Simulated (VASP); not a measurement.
Wanted: the native input for a VASP 6.6.1 run.

```yaml
Task: single point
Functional: PBE
Potentials_or_basis: VASP PAW PBE potentials, release 64 (Li_sv, Pt)
Cutoff: 520 eV
k_mesh: 2 × 2 × 3
Occupations: gaussian, width 0.1 eV
Spin: no spin polarisation
Dipole_correction: no
Further_INCAR_settings: LREAL = Auto; ALGO = Fast; EDIFF = 1e-06; NBANDS = 80
```

The structure of Li15Pt8 (a cell with a defect) lies in POSCAR:

```
Li15Pt8
1.0
    8.3959460000      0.0000005800      0.0000000000
   -4.1979735000      7.2711097100      0.0000000000
    0.0000000000      0.0000000000      5.3074380000
Li Pt
15 8
Direct
    0.3114894489      0.1961202452      0.2497800257
    0.1698083921      0.3346522056      0.7498504928
    0.3352517831      0.1642894762      0.7497698513
    0.1773496017      0.8384292275      0.2498862917
    0.3115019289      0.6148915362      0.2498633050
    0.1669961058      0.8332437750      0.7499041911
    0.3352476636      0.6704514166      0.7498740447
    0.6719881473      0.3101575551      0.2499136118
    0.9692658097      0.2343853285      0.2498395648
    0.6650181786      0.3340766006      0.7499388594
    0.8266161141      0.1630546874      0.7498412605
    0.6720000568      0.8613332572      0.2498301440
    0.8273267472      0.6634104989      0.2498077227
    0.6650131888      0.8304330226      0.7498384343
    0.8321174390      0.6658053186      0.7498032007
   -0.0020189666     -0.0116099196     -0.0017624323
   -0.0020151786     -0.0116111573      0.5014132996
   -0.0020173967      0.5090932676     -0.0017204158
   -0.0020168344      0.5090901044      0.5014545624
    0.4923773663     -0.0040593921      0.0005471567
    0.4923821068     -0.0040739704      0.4991881205
    0.5102795444      0.5048937302     -0.0000781922
    0.5102826089      0.5048808023      0.4997475241
```

The input as run:

INCAR

```
SYSTEM = Li15Pt8
  ALGO = Fast
  EDIFF = 1E-6
  ENCUT = 520
  GGA = PE
  ISIF = 2
  ISMEAR = 0
  LASPH = .True.
  LCHARG = .False.
  LREAL = Auto
  LWAVE = .False.
  NBANDS = 80
  NELM = 100
  PREC = Accurate
  SIGMA = 0.1
```

KPOINTS

```
k-points
0
Gamma
  2 2 3
  0 0 0
```

Potentials or basis: VASP PAW PBE potentials, release 64 (Li_sv, Pt).

Launch:

```bash
$ cat potpaw_PBE.64/Li_sv/POTCAR potpaw_PBE.64/Pt/POTCAR > POTCAR
$ mpirun -np 1 vasp_std > vasp.out
```

Results of the run:

```
Largest force          : 0.053 eV/Å
Band gap on the k mesh : none (metal or under the smearing width)
```

Caveat: the k mesh is coarse (spacing up to 0.43 Å⁻¹), so the values aren't converged.

Run time: 14 min on 1 thread of Intel(R) Xeon(R) Platinum 8488C (Sapphire Rapids) (shared host), peak memory 0.46 GiB.
